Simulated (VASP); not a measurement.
# Band gap of YVO4 (Wakefieldite-(Y)): cutoff, mesh and cell, part 2 of 2

How far does the LDA gap of YVO4 (Wakefieldite-(Y)) depend on cutoff, mesh and cell? The starting structure is a measured crystal structure from the Crystallography Open Database. The atoms were first relaxed with LDA+U (V d 3.25 eV) in that cell, in a run that isn't shown, and the relaxed structure is the one below.

VASP 6.6.1.

Results so far: reference 2.762 eV.

## 3. Bands with cell and atoms relaxed by LDA

Level of this step: LDA, spin-polarised from an antiferromagnetic start; plane waves and PAW (Y_sv, V_sv, O) (VASP).

Against step 2 the input has another starting structure. The cell comes from a relaxation at this level, not shown (153.72 Å³).

The input, INCAR:

```
SYSTEM = YVO4
PREC = Accurate
ENCUT = 460
EDIFF = 1E-06
NELM = 100
ISMEAR = 0
SIGMA = 0.03
LREAL = .FALSE.
ALGO = Normal
GGA = CA
NBANDS = 82
ISPIN = 2
MAGMOM = 0 0 2 -2 0 0 0 0 0 0 0 0
LASPH = .TRUE.
LMAXMIX = 4
LORBIT = 11
LWAVE = .FALSE.
LCHARG = .FALSE.
KPAR = 16
```

The input, POSCAR:

```
YVO4
1.0
   -3.5214472556      3.5214472556      3.0990372770
    3.5214472556     -3.5214472556      3.0990372770
    3.5214472556      3.5214472556     -3.0990372770
Y V O
2 2 8
Direct
    0.0000000000      0.0000000000      0.0000000000
    0.7500000000      0.2500000000      0.5000000000
    0.2500000000      0.7500000000      0.5000000000
    0.5000000000      0.5000000000      0.0000000000
    0.6757943016      0.8612533102      0.1854590085
    0.6112533102      0.9257943016      0.6854590085
    0.6757943016      0.4903352931      0.8145409915
    0.2403352931      0.9257943016      0.3145409915
    0.0742056984      0.7596647069      0.6854590085
    0.1387466898      0.3242056984      0.8145409915
    0.0742056984      0.3887466898      0.3145409915
    0.5096647069      0.3242056984      0.1854590085
```

The input, KPOINTS:

```
Automatic mesh
0
Gamma
6 6 6
0 0 0
```

The input, KPOINTS_OPT:

```
Line mode
8
Line-mode
Reciprocal
  0.00000000   0.00000000   0.00000000 GAMMA
  0.00000000   0.00000000   0.50000000 X

  0.00000000   0.00000000   0.50000000 X
 -0.50000000   0.50000000   0.50000000 M

 -0.50000000   0.50000000   0.50000000 M
  0.00000000   0.00000000   0.00000000 GAMMA

  0.00000000   0.00000000   0.00000000 GAMMA
  0.44362045   0.44362045  -0.44362045 Z

  0.44362045   0.44362045  -0.44362045 Z
  0.25000000   0.25000000   0.25000000 P

  0.25000000   0.25000000   0.25000000 P
  0.00000000   0.50000000   0.00000000 N

  0.00000000   0.50000000   0.00000000 N
 -0.44362045   0.55637955   0.44362045 Z1

 -0.44362045   0.55637955   0.44362045 Z1
 -0.50000000   0.50000000   0.50000000 M

  0.00000000   0.00000000   0.50000000 X
  0.25000000   0.25000000   0.25000000 P
```

Potentials, in the order of the species: Y_sv, V_sv and O (LDA family, release 64).

On the command line:

```console
$ mpirun -np 16 vasp_std
```

The program printed:

```text
[banner, memory and clock lines left out]
running   16 mpi-ranks, on    1 nodes
[...]
[... a notice as in an earlier step ...]

 LDA part: xc-table for (Slater(with rela. corr.)+CA(PZ))
 , standard interpolation
 POSCAR, INCAR and KPOINTS ok, starting setup
[...]
entering main loop
       N       E                     dE             d eps       ncg     rms          rms(c)
DAV:   1     0.884720008057E+03    0.88472E+03   -0.47281E+04  9880   0.111E+03
DAV:   2    -0.726909644929E+02   -0.95741E+03   -0.89688E+03 10584   0.353E+02
DAV:   3    -0.141086625505E+03   -0.68396E+02   -0.67439E+02 11722   0.102E+02
DAV:   4    -0.143499947148E+03   -0.24133E+01   -0.23935E+01 15288   0.145E+01
[...]
DAV:  15    -0.116514432564E+03    0.24918E-04   -0.16866E-05 12444   0.308E-02    0.486E-02
DAV:  16    -0.116514431544E+03    0.10204E-05   -0.22892E-05 11144   0.196E-02    0.146E-02
DAV:  17    -0.116514430554E+03    0.99027E-06   -0.22239E-06  8564   0.952E-03
   1 F= -.11651443E+03 E0= -.11651443E+03  d E =-.148637E-40  mag=    -0.0000
 Start KPOINTS_OPT (optional k-point list driver)
k-point batch [1-30\72]
       N       E                     dE             ncg
DAV:   1    -0.961773017876E+04   -0.50633E+05    10008
DAV:   2    -0.373489710566E+05   -0.27731E+05    10844
DAV:   3    -0.392909813744E+05   -0.19420E+04    12058
DAV:   4    -0.393644141512E+05   -0.73433E+02    15472
DAV:   5    -0.393657641854E+05   -0.13500E+01    11472
DAV:   6    -0.393657842070E+05   -0.20022E-01    11438
DAV:   7    -0.393657847005E+05   -0.49346E-03    11304
DAV:   8    -0.393657847172E+05   -0.16663E-04     8856
DAV:   9    -0.393657847179E+05   -0.73703E-06     7248
[...]
k-point batch [61-72\72]
       N       E                     dE             ncg
DAV:   1     0.357624461301E+05   -0.29202E+05     4000
DAV:   2     0.246671175823E+05   -0.11095E+05     4322
DAV:   3     0.238910614236E+05   -0.77606E+03     4796
DAV:   4     0.238618386106E+05   -0.29223E+02     6024
DAV:   5     0.238613898172E+05   -0.44879E+00     4536
DAV:   6     0.238613838812E+05   -0.59360E-02     4524
DAV:   7     0.238613837162E+05   -0.16502E-03     4518
DAV:   8     0.238613837100E+05   -0.61483E-05     3620
DAV:   9     0.238613837098E+05   -0.27280E-06     2942
```

It took 97 s on 16 MPI ranks of Intel Xeon 6975P-C (Granite Rapids), shared host; peak memory 15 GiB; 25 min of CPU time.

Parts of OUTCAR (step 3):

```text
  Total       -0.7898251     -0.7898251     -0.7438295      0.0000000     -0.0000000      0.0000000
  in kB       -8.2321322     -8.2321322     -7.7527323      0.0000000     -0.0000000      0.0000000
  external PRESSURE =      -8.0723323 kB  Pullay stress =       0.0000000 kB

 POSITION                                       TOTAL-FORCE (eV/Angst)
 -----------------------------------------------------------------------------------
      0.00000      0.00000      0.00000        -0.000000      0.000000     -0.000000
      0.00000      3.52145      1.54952        -0.000000      0.000000     -0.000000
      3.52145      0.00000      1.54952        -0.000000      0.000000     -0.000000
      0.00000      0.00000      3.09904        -0.000000      0.000000     -0.000000
      1.30617     -0.00000      4.18862        -0.001058     -0.000000     -0.002564
      3.52145      1.30617      2.63910        -0.000000     -0.001058     -0.002564
      2.21528      3.52145      1.08959         0.001058      0.000000     -0.002564
      3.52145     -1.30617      2.63910        -0.000000      0.001058     -0.002564
      4.82762      0.00000      0.45993        -0.001058      0.000000      0.002564
      3.52145      2.21528     -1.08959         0.000000      0.001058      0.002564
      2.21528      0.00000      0.45993         0.001058      0.000000      0.002564
      0.00000      1.30617      2.00945         0.000000     -0.001058      0.002564
 -----------------------------------------------------------------------------------
    total drift:                                0.000000     -0.000000      0.000000

  FREE ENERGIE OF THE ION-ELECTRON SYSTEM (eV)
  ---------------------------------------------------
  free  energy   TOTEN  =      -116.5144305536 eV

  energy  without entropy=     -116.5144305536  energy(sigma->0) =     -116.51443055

 magnetization (x)
# of ion       s       p       d       f       tot
--------------------------------------------------
    1        0.000   0.000   0.000   0.000   0.000
    2       -0.000  -0.000  -0.000  -0.000  -0.000
    3        0.000   0.000   0.000   0.000   0.000
    4       -0.000  -0.000  -0.000   0.000  -0.000
    5        0.000   0.000   0.000   0.000   0.000
    6       -0.000  -0.000   0.000   0.000  -0.000
    7        0.000   0.000   0.000   0.000   0.000
    8       -0.000  -0.000   0.000   0.000  -0.000
    9       -0.000  -0.000   0.000   0.000  -0.000
   10        0.000   0.000   0.000   0.000   0.000
   11       -0.000  -0.000   0.000   0.000  -0.000
   12        0.000   0.000   0.000   0.000   0.000
--------------------------------------------------
tot          0.000   0.000   0.000   0.000   0.000

[... 1 part as in an earlier step ...]

[... 2 further parts left out ...]
[key lines of the parts left out:]
E-fermi :   1.6015
```

With cell and atoms relaxed by LDA the gap is 2.867 eV, +0.105 eV from the reference.

## 4. Bands with no band path

Against step 2 the input has no band path (also changed: NBANDS).

INCAR: that of step 3 with these lines changed.

```diff
@@ -10,3 +10,3 @@
 GGA = CA
-NBANDS = 82
+NBANDS = 66
 ISPIN = 2
```

The input, POSCAR:

```
YVO4
1.0
   -3.5591500000      3.5591500000      3.1446500000
    3.5591500000     -3.5591500000      3.1446500000
    3.5591500000      3.5591500000     -3.1446500000
Y V O
2 2 8
Direct
    0.0000000000      0.0000000000      0.0000000000
    0.7500000000      0.2500000000      0.5000000000
    0.2500000000      0.7500000000      0.5000000000
    0.5000000000      0.5000000000      0.0000000000
    0.6763732602      0.8610229508      0.1846496906
    0.6110229508      0.9263732602      0.6846496906
    0.6763732602      0.4917235696      0.8153503094
    0.2417235696      0.9263732602      0.3153503094
    0.0736267398      0.7582764304      0.6846496906
    0.1389770492      0.3236267398      0.8153503094
    0.0736267398      0.3889770492      0.3153503094
    0.5082764304      0.3236267398      0.1846496906
```

KPOINTS is that of step 3.

On the command line:

```console
$ mpirun -np 16 vasp_std
```

The program printed:

```text
[... set-up lines as in an earlier step ...]
 entering main loop
       N       E                     dE             d eps       ncg     rms          rms(c)
DAV:   1     0.932533721221E+03    0.93253E+03   -0.49412E+04  7968   0.137E+03
DAV:   2    -0.615778992560E+02   -0.99411E+03   -0.94032E+03  9096   0.412E+02
DAV:   3    -0.141144602268E+03   -0.79567E+02   -0.78831E+02  9688   0.124E+02
DAV:   4    -0.143938737415E+03   -0.27941E+01   -0.27877E+01 12512   0.197E+01
[...]
DAV:  15    -0.116409333202E+03    0.12197E-04   -0.22990E-05  9786   0.379E-02    0.313E-02
DAV:  16    -0.116409327692E+03    0.55099E-05   -0.25498E-05  9252   0.301E-02    0.191E-02
DAV:  17    -0.116409327661E+03    0.31618E-07   -0.26736E-06  6900   0.953E-03
   1 F= -.11640933E+03 E0= -.11640933E+03  d E =-.222807E-20  mag=     0.0000
```

Elapsed: 45 s, on 16 MPI ranks; peak memory 8.9 GiB; 11 min of CPU time.

From OUTCAR (step 4):

```text
  Total       -6.1322544     -6.1322544     -8.4626373      0.0000000      0.0000000      0.0000000
  in kB      -61.6603316    -61.6603316    -85.0925266      0.0000000      0.0000000      0.0000000
  external PRESSURE =     -69.4710633 kB  Pullay stress =       0.0000000 kB

 POSITION                                       TOTAL-FORCE (eV/Angst)
 -----------------------------------------------------------------------------------
      0.00000      0.00000      0.00000        -0.000000     -0.000000      0.000000
     -0.00000      3.55915      1.57232        -0.000000     -0.000000      0.000000
      3.55915     -0.00000      1.57232        -0.000000     -0.000000      0.000000
      0.00000      0.00000      3.14465        -0.000000     -0.000000      0.000000
      1.31439      0.00000      4.25391        -0.310338     -0.000000     -0.283997
      3.55915      1.31439      2.68159        -0.000000     -0.310338     -0.283997
      2.24476      3.55915      1.10926         0.310338     -0.000000     -0.283997
      3.55915     -1.31439      2.68159        -0.000000      0.310338     -0.283997
      4.87354     -0.00000      0.46306        -0.310338     -0.000000      0.283997
      3.55915      2.24476     -1.10926         0.000000      0.310338      0.283997
      2.24476      0.00000      0.46306         0.310338      0.000000      0.283997
     -0.00000      1.31439      2.03539        -0.000000     -0.310338      0.283997
 -----------------------------------------------------------------------------------
    total drift:                               -0.000000      0.000000     -0.000000

  FREE ENERGIE OF THE ION-ELECTRON SYSTEM (eV)
  ---------------------------------------------------
  free  energy   TOTEN  =      -116.4093276607 eV

  energy  without entropy=     -116.4093276607  energy(sigma->0) =     -116.40932766

 magnetization (x)
# of ion       s       p       d       f       tot
--------------------------------------------------
    1       -0.000   0.000   0.000   0.000   0.000
    2        0.000  -0.000  -0.000  -0.000  -0.000
    3        0.000  -0.000   0.000   0.000   0.000
    4       -0.000   0.000  -0.000   0.000  -0.000
    5       -0.000   0.000   0.000   0.000   0.000
    6        0.000  -0.000   0.000   0.000  -0.000
    7       -0.000   0.000   0.000   0.000   0.000
    8        0.000  -0.000   0.000   0.000  -0.000
    9        0.000  -0.000   0.000   0.000  -0.000
   10       -0.000   0.000   0.000   0.000   0.000
   11        0.000  -0.000   0.000   0.000  -0.000
   12       -0.000   0.000   0.000   0.000   0.000
--------------------------------------------------
tot          0.000   0.000   0.000   0.000   0.000

[... 1 part as in an earlier step ...]

[... 2 further parts left out ...]
[key lines of the parts left out:]
E-fermi :   1.2715
```

With no band path the gap is 2.764 eV, +0.002 eV from the reference, read on the mesh alone.

## 5. Bands with a cutoff of 640 eV

Against step 2 the input has ENCUT = 640.

INCAR: that of step 4 with these lines changed.

```diff
@@ -2,3 +2,3 @@
 PREC = Accurate
-ENCUT = 460
+ENCUT = 640
 EDIFF = 1E-06
@@ -10,3 +10,3 @@
 GGA = CA
-NBANDS = 66
+NBANDS = 82
 ISPIN = 2
```

POSCAR is that of step 4.

KPOINTS is that of step 4.

KPOINTS_OPT: that of step 3 with these lines changed.

```diff
@@ -14,5 +14,5 @@
   0.00000000   0.00000000   0.00000000 GAMMA
-  0.44362045   0.44362045  -0.44362045 Z
+  0.44516056   0.44516056  -0.44516056 Z
 
-  0.44362045   0.44362045  -0.44362045 Z
+  0.44516056   0.44516056  -0.44516056 Z
   0.25000000   0.25000000   0.25000000 P
@@ -23,5 +23,5 @@
   0.00000000   0.50000000   0.00000000 N
- -0.44362045   0.55637955   0.44362045 Z1
+ -0.44516056   0.55483944   0.44516056 Z1
 
- -0.44362045   0.55637955   0.44362045 Z1
+ -0.44516056   0.55483944   0.44516056 Z1
  -0.50000000   0.50000000   0.50000000 M
```

On the command line:

```console
$ mpirun -np 16 vasp_std
```

The program printed:

```text
[... set-up lines as in an earlier step ...]
 entering main loop
       N       E                     dE             d eps       ncg     rms          rms(c)
DAV:   1     0.104184866902E+04    0.10418E+04   -0.56409E+04  9840   0.140E+03
DAV:   2    -0.563807420020E+02   -0.10982E+04   -0.10231E+04 10610   0.402E+02
DAV:   3    -0.141072909027E+03   -0.84692E+02   -0.83320E+02 11802   0.119E+02
DAV:   4    -0.143966981959E+03   -0.28941E+01   -0.28661E+01 14776   0.172E+01
[...]
DAV:  15    -0.116415248047E+03    0.12132E-04   -0.83135E-06 12576   0.204E-02    0.373E-02
DAV:  16    -0.116415244585E+03    0.34622E-05   -0.10855E-05 11382   0.188E-02    0.126E-02
DAV:  17    -0.116415244132E+03    0.45241E-06   -0.42174E-06  9474   0.115E-02
   1 F= -.11641524E+03 E0= -.11641524E+03  d E =-.421983E-43  mag=    -0.0000
 Start KPOINTS_OPT (optional k-point list driver)
k-point batch [1-30\72]
       N       E                     dE             ncg
DAV:   1    -0.608389613206E+04   -0.53750E+05     9848
DAV:   2    -0.376994177357E+05   -0.31616E+05    10806
DAV:   3    -0.400121282676E+05   -0.23127E+04    11814
DAV:   4    -0.401030381142E+05   -0.90910E+02    15488
[...]
DAV:   8    -0.401050615893E+05   -0.25190E-04     9240
DAV:   9    -0.401050615904E+05   -0.11161E-05     7276
DAV:  10    -0.401050615905E+05   -0.87573E-07     6616
[...]
k-point batch [61-72\72]
       N       E                     dE             ncg
DAV:   1     0.435702717268E+05   -0.32670E+05     3944
DAV:   2     0.308550360123E+05   -0.12715E+05     4294
DAV:   3     0.299138757732E+05   -0.94116E+03     4750
DAV:   4     0.298760070231E+05   -0.37869E+02     6112
DAV:   5     0.298752314839E+05   -0.77554E+00     4560
DAV:   6     0.298752218211E+05   -0.96628E-02     4542
DAV:   7     0.298752215479E+05   -0.27325E-03     4556
DAV:   8     0.298752215379E+05   -0.99394E-05     3886
DAV:   9     0.298752215375E+05   -0.43933E-06     2938
```

Elapsed: 2.9 min, on 16 MPI ranks; peak memory 22 GiB; 45 min of CPU time.

Parts of OUTCAR (step 5):

```text
  Total       -5.6263821     -5.6263821     -8.0165621      0.0000000      0.0000000      0.0000000
  in kB      -56.5737436    -56.5737436    -80.6072038      0.0000000      0.0000000      0.0000000
  external PRESSURE =     -64.5848970 kB  Pullay stress =       0.0000000 kB

 POSITION                                       TOTAL-FORCE (eV/Angst)
 -----------------------------------------------------------------------------------
      0.00000      0.00000      0.00000         0.000000     -0.000000     -0.000000
     -0.00000      3.55915      1.57232         0.000000     -0.000000     -0.000000
      3.55915     -0.00000      1.57232         0.000000     -0.000000     -0.000000
      0.00000      0.00000      3.14465         0.000000     -0.000000     -0.000000
      1.31439      0.00000      4.25391        -0.315053      0.000000     -0.287352
      3.55915      1.31439      2.68159         0.000000     -0.315053     -0.287352
      2.24476      3.55915      1.10926         0.315053     -0.000000     -0.287352
      3.55915     -1.31439      2.68159         0.000000      0.315053     -0.287352
      4.87354     -0.00000      0.46306        -0.315053     -0.000000      0.287352
      3.55915      2.24476     -1.10926         0.000000      0.315053      0.287352
      2.24476      0.00000      0.46306         0.315053     -0.000000      0.287352
     -0.00000      1.31439      2.03539         0.000000     -0.315053      0.287352
 -----------------------------------------------------------------------------------
    total drift:                               -0.000000      0.000000     -0.000000

  FREE ENERGIE OF THE ION-ELECTRON SYSTEM (eV)
  ---------------------------------------------------
  free  energy   TOTEN  =      -116.4152441325 eV

  energy  without entropy=     -116.4152441325  energy(sigma->0) =     -116.41524413

[... 2 parts as in an earlier step ...]

[... 2 further parts left out ...]
[key lines of the parts left out:]
E-fermi :   1.3698
```

With a cutoff of 640 eV the gap is 2.763 eV, +0.001 eV from the reference.

## 6. Comparison

| run | gap (eV) | change (eV) | core minutes |
| --- | --- | --- | --- |
| reference | 2.762 | - | 42.1 |
| cell and atoms relaxed by LDA | 2.867 | 0.105 | 25.9 |
| no band path | 2.764 | 0.002 | 12.0 |
| a cutoff of 640 eV | 2.763 | 0.001 | 46.7 |

Core minutes are wall time times ranks of the run shown, on a shared host.

## 7. Summary of results

- reference gap: 2.762 eV
- gap with cell and atoms relaxed by LDA: 2.867 eV
- gap with no band path: 2.764 eV
- gap with a cutoff of 640 eV: 2.763 eV

What this shows: Among the runs that read a gap along the path, the one with cell and atoms relaxed by LDA moves it most, by +0.105 eV. On finer settings it changes by +0.001 eV with a cutoff of 640 eV. The functional's own error isn't tested here. Further runs on this material are not shown.

[Lines on the potential files, build, host, timing and source positions are cut from VASP's logs without a mark.]

[Logs are printed without paths, hosts, clocks, repeated set-up lines and the standing remarks that a program may print on its own settings, such as how far it seeks lower states.]

[Hosts, paths, dates, database ids (printed as entryN), source tags and the programs' standing remarks are cut or masked in the printed files.]
